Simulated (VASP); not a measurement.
# LuPd (Pm-3m) in VASP: further runs, part 2 of 2

VASP 6.6.1. The steps go on from the part before.

### 4 Single point, PBEsol

This run uses another cell than the first one, of 19.51 Å³/atom, 1.043 times its volume.

File INCAR:

```
ALGO = Normal
EDIFF = 1E-6
ENCUT = 520
GGA = PS
ISIF = 2
ISMEAR = 1
LASPH = True
LCHARG = False
LREAL = False
LWAVE = False
NBANDS = 24
NELM = 100
PREC = Accurate
SIGMA = 0.1
```

File KPOINTS:

```
k-points
0
Gamma
  8 8 8
```

File POSCAR:

```
LuPd
1.0
    3.3920798463      0.0000000000      0.0000000000
    0.0000000000      3.3920798463      0.0000000000
    0.0000000000      0.0000000000      3.3920798463
Lu Pd
1 1
Direct
    0.0000000000      0.0000000000      0.0000000000
    0.5000000000      0.5000000000      0.5000000000
```

Potentials or basis: VASP PAW PBE potentials, release 64 (Lu, Pd).

Run with:

```
> cat potpaw_PBE.64/Lu/POTCAR potpaw_PBE.64/Pd/POTCAR > POTCAR
> mpirun -np 1 vasp_std > vasp.out
```

OUTCAR:

```text
EDIFF = 1E-6
   ENCUT = 520
   GGA = PS
   ISIF = 2
   ISMEAR = 1
   LASPH = True
   LREAL = False
   NELM = 100
   PREC = Accurate

 ion  position               nearest neighbor table
   1  0.000  0.000  0.000-   2 2.94   2 2.94   2 2.94   2 2.94   2 2.94   2 2.94   2 2.94   2 2.94

   2  0.500  0.500  0.500-   1 2.94   1 2.94   1 2.94   1 2.94   1 2.94   1 2.94   1 2.94   1 2.94

  LATTYP: Found a simple cubic cell.
 ALAT       =     3.3920798463

  Lattice vectors:

 A1 = (   3.3920798463,   0.0000000000,   0.0000000000)
 A2 = (   0.0000000000,   3.3920798463,   0.0000000000)
 A3 = (   0.0000000000,   0.0000000000,   3.3920798463)

Analysis of symmetry for initial positions (statically):
=====================================================================
 Subroutine PRICEL returns:
 Original cell was already a primitive cell.

 Routine SETGRP: Setting up the symmetry group for a
 simple cubic supercell.

 Subroutine GETGRP returns: Found 48 space group operations
 (whereof 48 operations were pure point group operations)
 out of a pool of 48 trial point group operations.

The static configuration has the point symmetry O_h .

Analysis of symmetry for dynamics (positions and initial velocities):
[... 158 lines left out ...]

  energy without entropy =      -12.68660144  energy(sigma->0) =      -12.68682549

 E-fermi :   5.8978     XC(G=0): -12.3441

 val. band max:        5.8605899089   @ k =   0.3750   0.1250   0.1250
 cond. band min:       5.9188684834   @ k =   0.3750   0.2500   0.0000
 fundamental gap:      0.0582785745
 Fermi energy:         5.8977547609

 k-point     1 :       0.0000    0.0000    0.0000
  band No.  band energies     occupation
      1     -50.3406      2.00000
      2     -20.8884      2.00000
      3     -20.8884      2.00000
      4     -20.8884      2.00000
      5      -1.3681      2.00000
      6       0.9598      2.00000
[... 637 lines left out ...]
     23      13.0419      0.00000
     24      14.8318      0.00000

 [... further k-points ...]

------------------------ aborting loop because EDIFF is reached ----------------------------------------

  FORCE on cell =-STRESS in cart. coord.  units (eV):
  Direction    XX          YY          ZZ          XY          YZ          ZX
  --------------------------------------------------------------------------------------
  -------------------------------------------------------------------------------------
  Total        0.0505987      0.0505987      0.0505987      0.0000000      0.0000000      0.0000000
  in kB        2.0770746      2.0770746      2.0770746      0.0000000      0.0000000      0.0000000
  external PRESSURE =       2.0770746 kB  Pullay stress =       0.0000000 kB

 VOLUME and BASIS-vectors are now :
 -----------------------------------------------------------------------------
  energy-cutoff  :      520.00
  volume of cell :       39.03
      direct lattice vectors                 reciprocal lattice vectors
     3.392079846  0.000000000  0.000000000     0.294804381  0.000000000  0.000000000
     0.000000000  3.392079846  0.000000000     0.000000000  0.294804381  0.000000000
     0.000000000  0.000000000  3.392079846     0.000000000  0.000000000  0.294804381

 POSITION                                       TOTAL-FORCE (eV/Angst)
 -----------------------------------------------------------------------------------
      0.00000      0.00000      0.00000         0.000000      0.000000      0.000000
      1.69604      1.69604      1.69604         0.000000      0.000000      0.000000
 -----------------------------------------------------------------------------------
    total drift:                               -0.000000      0.000000      0.000000

  FREE ENERGIE OF THE ION-ELECTRON SYSTEM (eV)
  ---------------------------------------------------
  free  energy   TOTEN  =       -12.6869375205 eV

  energy  without entropy=      -12.6866014404  energy(sigma->0) =      -12.68682549
```

stdout:

```text
POSCAR found type information on POSCAR LuPd
 POSCAR found :  2 types and       2 ions
 scaLAPACK will be used
 -----------------------------------------------------------------------------
|                                                                             |
|                                                                             |
|     You enforced a specific xc type in the INCAR file but a different       |
|     I HOPE YOU KNOW WHAT YOU ARE DOING!                                     |
|                                                                             |
 -----------------------------------------------------------------------------

 LDA part: xc-table for (Slater+PW92), standard interpolation
 POSCAR, INCAR and KPOINTS ok, starting setup
 FFT: planning ... GRIDC
 FFT: planning ... GRID_SOFT
 FFT: planning ... GRID
 WAVECAR not read
 entering main loop
```

It took 27 s on 1 thread of Intel Xeon Platinum 8375C at 2.90GHz (Ice Lake), shared host; peak memory 0.19 GiB.

Results:

```yaml
Free_energy: -12.6869 eV
Pressure: 0.2 GPa
Band_gap_on_the_k_mesh: none (metal or under the smearing width)
```

Levels at points of the mesh, in eV from the Fermi level:
| k point | band 14 | band 15 | band 16 | band 17 | band 18 | band 19 | band 20 | band 21 |
| --- | --- | --- | --- | --- | --- | --- | --- | --- |
| (0.00, 0.00, 0.00) | -4.70 | -2.97 | -2.97 | -2.97 | 1.67 | 1.67 | 5.92 | 5.92 |
| (0.50, 0.00, 0.00) | -3.74 | -3.08 | -3.08 | -2.64 | -0.91 | 0.33 | 2.25 | 2.25 |
| (0.50, 0.50, 0.00) | -3.71 | -3.71 | -2.16 | -0.84 | 0.87 | 0.87 | 2.12 | 5.02 |
| (0.50, 0.50, 0.50) | -3.76 | -2.13 | -2.13 | -1.29 | -1.29 | -1.29 | 4.45 | 7.15 |

Caveat: the PAW data sets were made with another functional, which shifts forces and pressure a little.

### 5 The runs side by side

| cell | gap on the mesh (eV) | pressure (GPa) |
| --- | --- | --- |
| Pm-3m, 18.72 Å³/atom | none | 5.5 |
| Pm-3m, 19.12 Å³/atom | none | 2.7 |
| Pm-3m, 19.51 Å³/atom | none | 0.2 |

Alike in all rows: task single point; level PBEsol; potentials or basis VASP PAW PBE potentials, release 64 (Lu, Pd); no spin polarisation; k mesh 8 × 8 × 8; cutoff (eV) 520; smearing methfessel-paxton 0.1 eV.

Every run on the cell as given and a fine mesh finds a metal.

Caveats: the PAW data sets were made with another functional, which shifts forces and pressure a little.

Absolute energies hang on the potentials; compare differences alone.
